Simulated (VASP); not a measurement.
# TaAl3 (I4/mmm) in VASP: further runs

Runs on TaAl3. Level: PBEsol. Tasks: single point.

All numbers are computed with VASP 6.6.1; they aren't measurements. Logs are shortened: lines on timing, memory, paths and dates and some standing lists are left out, and cuts for length are marked.

### Step 1. The cell of the first run

It takes space group I4/mmm (No. 139, tetragonal). The conventional cell has a = 3.738 Å, b = 3.738 Å, c = 7.973 Å, α = 90.00°, β = 90.00°, γ = 90.00°. Ta (site symmetry 4/mmm) has 12 Al at 2.64 to 2.73 Å within 3.5 Å. Al (site symmetry 4/mmm) has 4 Ta at 2.64 Å and 8 Al at 2.73 Å within 3.5 Å. Al (site symmetry -4m2) has 8 Al at 2.64 to 2.73 Å and 4 Ta at 2.73 Å within 3.5 Å.

### Step 2. Single point, PBEsol (13.92 Å³/atom)

Contents of INCAR:

```
  PREC = Accurate
  ENCUT = 520
  EDIFF = 1E-6
  ISMEAR = 0
  SIGMA = 0.15
  LREAL = False
  LASPH = True
  NELM = 100
  ALGO = Fast
  ISIF = 2
  LWAVE = False
  LCHARG = True
  GGA = PS
  LELF = True
  LVHAR = True
  NBANDS = 18
```

Contents of KPOINTS:

```
regular mesh
0
Gamma
  16 16 16
```

Contents of POSCAR:

```
TaAl3
1.0
   -1.8688027790      1.8688027790      3.9863432078
    1.8688027790     -1.8688027790      3.9863432078
    1.8688027790      1.8688027790     -3.9863432078
Ta Al
1 3
Direct
    0.5000000000      0.5000000000      0.0000000000
    0.0000000000      0.0000000000      0.0000000000
    0.7500000000      0.2500000000      0.5000000000
    0.2500000000      0.7500000000      0.5000000000
```

Potentials or basis: VASP PAW PBE potentials, release 64 (Ta_pv, Al).

Run with:

```sh
cat potpaw_PBE.64/Ta_pv/POTCAR potpaw_PBE.64/Al/POTCAR > POTCAR
mpirun -np 1 vasp_std > vasp.out
```

OUTCAR:

```text
PREC = Accurate
   ENCUT = 520
   EDIFF = 1E-6
   ISMEAR = 0
   LREAL = False
   LASPH = True
   NELM = 100
   ISIF = 2
   GGA = PS

 ion  position               nearest neighbor table
   1  0.500  0.500  0.000-   2 2.64   2 2.64   2 2.64   2 2.64   4 2.73   3 2.73   4 2.73   3 2.73
                             4 2.73   4 2.73   3 2.73   3 2.73
   2  0.000  0.000  0.000-   1 2.64   1 2.64   1 2.64   1 2.64   4 2.73   3 2.73   4 2.73   4 2.73
                             3 2.73   3 2.73   4 2.73   3 2.73
   3  0.750  0.250  0.500-   4 2.64   4 2.64   4 2.64   4 2.64   2 2.73   1 2.73   2 2.73   2 2.73
                             1 2.73   1 2.73   2 2.73   1 2.73
   4  0.250  0.750  0.500-   3 2.64   3 2.64   3 2.64   3 2.64   2 2.73   1 2.73   2 2.73   1 2.73
                             2 2.73   2 2.73   1 2.73   1 2.73

  LATTYP: Found a body centered tetragonal cell.
 ALAT       =     3.7376055580
 C/A-ratio  =     2.1331000000

  Lattice vectors:

 A1 = (  -1.8688027790,   1.8688027790,   3.9863432078)
 A2 = (   1.8688027790,  -1.8688027790,   3.9863432078)
 A3 = (   1.8688027790,   1.8688027790,  -3.9863432078)

Analysis of symmetry for initial positions (statically):
=====================================================================
 Subroutine PRICEL returns:
 Original cell was already a primitive cell.

 Routine SETGRP: Setting up the symmetry group for a
 body centered tetragonal supercell.

 Subroutine GETGRP returns: Found 16 space group operations
 (whereof 16 operations were pure point group operations)
 out of a pool of 16 trial point group operations.

The static configuration has the point symmetry D_4h.

Analysis of symmetry for dynamics (positions and initial velocities):
=====================================================================
 Subroutine PRICEL returns:
 Original cell was already a primitive cell.

 Routine SETGRP: Setting up the symmetry group for a
 body centered tetragonal supercell.

 Subroutine GETGRP returns: Found 16 space group operations
 (whereof 16 operations were pure point group operations)
 out of a pool of 16 trial point group operations.

The dynamic configuration has the point symmetry D_4h.

 Subroutine INISYM returns: Found 16 space group operations
 (whereof 16 operations are pure point group operations),
 and found     1 'primitive' translations

----------------------------------------------------------------------------------------

                                     Primitive cell

  volume of cell :      55.6880

  direct lattice vectors                    reciprocal lattice vectors
    -1.868802779  1.868802779  3.986343208     0.000000000  0.267550972  0.125428237
     1.868802779 -1.868802779  3.986343208     0.267550972  0.000000000  0.125428237
     1.868802779  1.868802779 -3.986343208     0.267550972  0.267550972  0.000000000

  length of vectors
     4.782863141  4.782863141  4.782863141     0.295492411  0.295492411  0.378374213

  position of ions in fractional coordinates (direct lattice)
     0.500000000  0.500000000  0.000000000
     0.000000000  0.000000000  0.000000000
     0.750000000  0.250000000  0.500000000
     0.250000000  0.750000000  0.500000000

  ion indices of the primitive-cell ions
   primitive index   ion index
                 1           1
                 2           2
                 3           3
                 4           4

----------------------------------------------------------------------------------------

 KPOINTS: regular mesh

Automatic generation of k-mesh.
 Grid dimensions read from file:
 generate k-points for:   16   16   16

 Generating k-lattice:

  Cartesian coordinates                     Fractional coordinates (reciprocal lattice)
     0.000000000  0.016721936  0.007839265     0.062500000  0.000000000  0.000000000
     0.016721936  0.000000000  0.007839265     0.000000000  0.062500000  0.000000000
     0.016721936  0.016721936  0.000000000     0.000000000  0.000000000  0.062500000

  Length of vectors
     0.018468276  0.018468276  0.023648388

  Shift w.r.t. Gamma in fractional coordinates (k-lattice)
     0.000000000  0.000000000  0.000000000

 Subroutine IBZKPT returns following result:
 ===========================================

 Found    349 irreducible k-points:

 Following reciprocal coordinates:
            Coordinates               Weight
  0.000000  0.000000  0.000000      1.000000
  0.062500  0.000000  0.000000      8.000000
  0.125000  0.000000  0.000000      8.000000
  0.187500  0.000000 -0.000000      8.000000
  0.250000  0.000000  0.000000      8.000000
  0.312500  0.000000  0.000000      8.000000
[... 16 lines left out ...]
 -0.125000  0.062500  0.000000     16.000000
 -0.062500  0.062500  0.000000      4.000000
 [... further k-points ...]
   k-points           NKPTS =    349   k-points in BZ     NKDIM =    349   number of bands    NBANDS=     18
   number of dos      NEDOS =    301   number of ions     NIONS =      4
   total plane-waves  NPLWV =  46656
   dimension x,y,z NGX =    36 NGY =   36 NGZ =   36
   dimension x,y,z NGXF=    72 NGYF=   72 NGZF=   72
   ions per type =               1   3
   NGX,Y,Z   is equivalent  to a cutoff of  12.51, 12.51, 12.51 a.u.
   NGXF,Y,Z  is equivalent  to a cutoff of  25.03, 25.03, 25.03 a.u.
 SYSTEM =  unknown system
   PREC   = accura    normal or accurate (medium, high low for compatibility)
   ISTART =      0    job   : 0-new  1-cont  2-samecut
   ICHARG =      2    charge: 1-file 2-atom 10-const
   ISPIN  =      1    spin polarized calculation?
   LNONCOLLINEAR =      F non collinear calculations
   LSORBIT =      F    spin-orbit coupling
   LASPH  =      T    aspherical Exc in radial PAW
   ENCUT  =  520.0 eV  38.22 Ry    6.18 a.u.   8.89  8.89  8.89*2*pi/ulx,y,z
   NELM   =    100;   NELMIN=  2; NELMDL= -5     # of ELM steps
   EDIFF  = 0.1E-05   stopping-criterion for ELM
   LREAL  =      F    real-space projection
   EDIFFG = 0.1E-04   stopping-criterion for IOM
   NSW    =      0    number of steps for IOM
   IBRION =     -1    ionic relax: 0-MD 1-quasi-New 2-CG
   NFREE  =      0    steps in history (QN), initial steepest desc. (CG)
   ISIF   =      2    stress and relaxation
   ISYM   =      2    0-nonsym 1-usesym 2-fastsym
   POTIM  = 0.5000    time-step for ionic-motion
   TEBEG  =    0.0;   TEEND  =   0.0 temperature during run
   PSTRESS=    0.0 pullay stress
   NELECT =      20.0000    total number of electrons
   NUPDOWN=      -1.0000    fix difference up-down
   EMIN   =  10.00;   EMAX   =-10.00  energy-range for DOS
   EFERMI =   0.00;   METHOD = LEGACY
   ISMEAR =     0;   SIGMA  =   0.15  broadening in eV -4-tet -1-fermi 0-gaus
   EFERMI_NEDOS =   21; number of points for ismear=-14 and -15
   IALGO  =     68    algorithm
   IMIX   =      4    mixing-type and parameters
     AMIX     =   0.40;   BMIX     =  1.00
     AMIX_MAG =   1.60;   BMIX_MAG =  1.00
  volume/ion in A,a.u.               =      13.92        93.95
  Fermi-wavevector in a.u.,A,eV,Ry     =   1.163673  2.199023 18.424123  1.354135
  Thomas-Fermi vector in A             =   2.300220
   LORBIT       =      0    0 simple, 1 ext, 2 COOP (PROOUT), +10 PAW based schemes
   GGA     = PS    functional components
   LHFCALC =     F    Hartree Fock is set to
   AEXX    =    0.0000 exact exchange contribution
   IVDW    =     0    specifies the selected vdW correction
   LEPSILON=     F    determine dielectric tensor
   LRPA    =     F    only Hartree local field effects (RPA)
 non-spin polarized calculation
 RMM-DIIS sequential band-by-band and
 Gauss-broadening in eV      SIGMA  =   0.15
  energy-cutoff  :      520.00
  volume of cell :       55.69
 maximum number of plane-waves:      1515
   NGX = 17   NGY = 17   NGZ = 17

 number of electron      20.0000001 magnetization

 Free energy of the ion-electron system (eV)
  ---------------------------------------------------
  ext. energy  EPLUGINS =         0.00000000
  ---------------------------------------------------
  free energy    TOTEN  =       -25.67199832 eV

  energy without entropy =      -25.66614074  energy(sigma->0) =      -25.66906953

 E-fermi :   9.1794     XC(G=0): -11.7312

 val. band max:        9.1460964935   @ k =   0.5000   0.5000   0.3750
 cond. band min:       9.1865894777   @ k =  -0.3750  -0.4375   0.3750
 fundamental gap:      0.0404929842
 Fermi energy:         9.1793571224

 k-point     1 :       0.0000    0.0000    0.0000
  band No.  band energies     occupation
      1     -24.6946      2.00000
      2     -24.6946      2.00000
      3     -24.4844      2.00000
      4      -2.4354      2.00000
      5       5.2602      2.00000
      6       5.8713      2.00000
[... 10 lines left out ...]
     17      15.0767      0.00000
     18      16.5227      0.00000

 k-point     2 :       0.0625    0.0000    0.0000
  band No.  band energies     occupation
      1     -24.6975      2.00000
      2     -24.6944      2.00000
      3     -24.4843      2.00000
      4      -2.3763      2.00000
      5       5.1541      2.00000
      6       5.8471      2.00000
[... 10 lines left out ...]
     17      15.2494      0.00000
     18      16.5340      0.00000

 k-point     3 :       0.1250    0.0000    0.0000
  band No.  band energies     occupation
      1     -24.7056      2.00000
      2     -24.6940      2.00000
      3     -24.4842      2.00000
      4      -2.2001      2.00000
      5       4.8402      2.00000
      6       5.6253      2.00000
[... 10 lines left out ...]
     17      15.7021      0.00000
     18      16.6416      0.00000

 k-point     4 :       0.1875    0.0000   -0.0000
  band No.  band energies     occupation
      1     -24.7178      2.00000
      2     -24.6932      2.00000
      3     -24.4840      2.00000
      4      -1.9107      2.00000
      5       4.3690      2.00000
      6       5.2795      2.00000
[... 375 lines left out ...]
      4      -1.9152      2.00000
      5       4.6170      2.00000
      6       5.4316      2.00000
[... 10 lines left out ...]
     17      15.3526      0.00000
     18      16.5500      0.00000

 k-point    23 :      -0.1250    0.0625    0.0000
  band No.  band energies     occupation
      1     -24.7054      2.00000
      2     -24.6967      2.00000
      3     -24.4837      2.00000
      4      -2.1837      2.00000
      5       5.1716      2.00000
      6       5.6431      2.00000
[... 10 lines left out ...]
     17      15.5855      0.00000
     18      16.2401      0.00000

 k-point    24 :      -0.0625    0.0625    0.0000
  band No.  band energies     occupation
      1     -24.6975      2.00000
      2     -24.6970      2.00000
      3     -24.4840      2.00000
      4      -2.3385      2.00000
      5       5.3452      2.00000
      6       5.8570      2.00000
[... 10 lines left out ...]
     17      15.2697      0.00000
     18      16.4524      0.00000

 [... further k-points ...]

------------------------ aborting loop because EDIFF is reached ----------------------------------------

  FORCE on cell =-STRESS in cart. coord.  units (eV):
  Direction    XX          YY          ZZ          XY          YZ          ZX
  --------------------------------------------------------------------------------------
  -------------------------------------------------------------------------------------
  Total        5.6229490      5.6229490      9.5069283      0.0000000      0.0000000      0.0000000
  in kB      161.7756334    161.7756334    273.5200568      0.0000000      0.0000000      0.0000000
  external PRESSURE =     199.0237745 kB  Pullay stress =       0.0000000 kB

 VOLUME and BASIS-vectors are now :
 -----------------------------------------------------------------------------
  energy-cutoff  :      520.00
  volume of cell :       55.69
      direct lattice vectors                 reciprocal lattice vectors
    -1.868802779  1.868802779  3.986343208     0.000000000  0.267550972  0.125428237
     1.868802779 -1.868802779  3.986343208     0.267550972  0.000000000  0.125428237
     1.868802779  1.868802779 -3.986343208     0.267550972  0.267550972  0.000000000

 POSITION                                       TOTAL-FORCE (eV/Angst)
 -----------------------------------------------------------------------------------
      0.00000      0.00000      3.98634         0.000000      0.000000      0.000000
      0.00000      0.00000      0.00000         0.000000      0.000000      0.000000
      0.00000      1.86880      1.99317         0.000000     -0.000000     -0.000000
      1.86880      0.00000      1.99317        -0.000000      0.000000      0.000000
 -----------------------------------------------------------------------------------
    total drift:                               -0.000000      0.000000      0.000000

  FREE ENERGIE OF THE ION-ELECTRON SYSTEM (eV)
  ---------------------------------------------------
  free  energy   TOTEN  =       -25.6719983182 eV

  energy  without entropy=      -25.6661407403  energy(sigma->0) =      -25.66906953
```

Run time: 4.4 min. Hardware: 1 thread of AMD EPYC 9R45 (Zen 5), shared host; peak memory 0.43 GiB.

Results:

| Item | Value |
| --- | --- |
| Free energy | -25.6720 eV |
| Pressure | 19.9 GPa |
| Band gap on the k mesh | zero (bands 10 and 11 overlap by 0.42 eV) |

Stress tensor (GPa, compression positive):
```
16.18  0.00  0.00
 0.00 16.18  0.00
 0.00  0.00 27.35
```

Caveat: the stress differs along the axes, from 16 to 27 GPa; the PAW data sets were made with another functional, which shifts forces and pressure a little; spin-orbit coupling is left out, which moves the levels of the heavy elements.

### Step 3. Single point, PBEsol (15.58 Å³/atom)

This run uses another cell than the first one, of 15.58 Å³/atom.

Contents of INCAR:

```
PREC = Accurate
ENCUT = 520
EDIFF = 1E-6
ISMEAR = 0
SIGMA = 0.15
LREAL = False
LASPH = True
NELM = 60
ALGO = Fast
ISIF = 2
LWAVE = False
LCHARG = True
GGA = PS
LELF = True
LVHAR = True
NBANDS = 18
```

KPOINTS is that of step 2.

Contents of POSCAR:

```
TaAl3
1.0
   -1.8890746136      1.8890746136      4.3669737843
    1.8890746136     -1.8890746136      4.3669737843
    1.8890746136      1.8890746136     -4.3669737843
Ta Al
1 3
Direct
    0.5000000000      0.5000000000      0.0000000000
    0.0000000000      0.0000000000      0.0000000000
    0.7500000000      0.2500000000      0.5000000000
    0.2500000000      0.7500000000      0.5000000000
```

Potentials or basis: VASP PAW PBE potentials, release 64 (Ta_pv, Al).

Run with:

```sh
cat potpaw_PBE.64/Ta_pv/POTCAR potpaw_PBE.64/Al/POTCAR > POTCAR
mpirun -np 1 vasp_std > vasp.out
```

It took 6.4 min on 1 thread of Intel Xeon Platinum 8488C (Sapphire Rapids), shared host; peak memory 0.52 GiB.

The run converged. Its results:

```
Free energy            : -26.0496 eV
Pressure               : 0.5 GPa
Band gap on the k mesh : zero (bands 10 and 11 overlap by 0.63 eV)
```

Stress tensor (GPa, compression positive):
```
 3.74  0.00  0.00
 0.00  3.74  0.00
 0.00  0.00 -6.10
```

Levels at points of the mesh, in eV from the Fermi level:
```csv
k point,band 8,band 9,band 10,band 11,band 12,band 13
"(0.00, 0.00, 0.00)",-2.16,-2.16,0.19,1.48,1.48,1.90
"(0.50, 0.00, 0.00)",-2.22,-1.55,-0.28,1.74,1.75,2.73
"(0.50, 0.50, 0.00)",-3.58,-3.02,-2.33,1.19,2.14,2.23
"(0.50, 0.50, 0.50)",-1.21,-1.21,-0.06,-0.06,0.35,2.65
```

Caveat: the stress differs along the axes, from -6 to 4 GPa; the PAW data sets were made with another functional, which shifts forces and pressure a little; spin-orbit coupling is left out, which moves the levels of the heavy elements.

The gap in the log of VASP goes by the Fermi energy; the results here count the filled bands.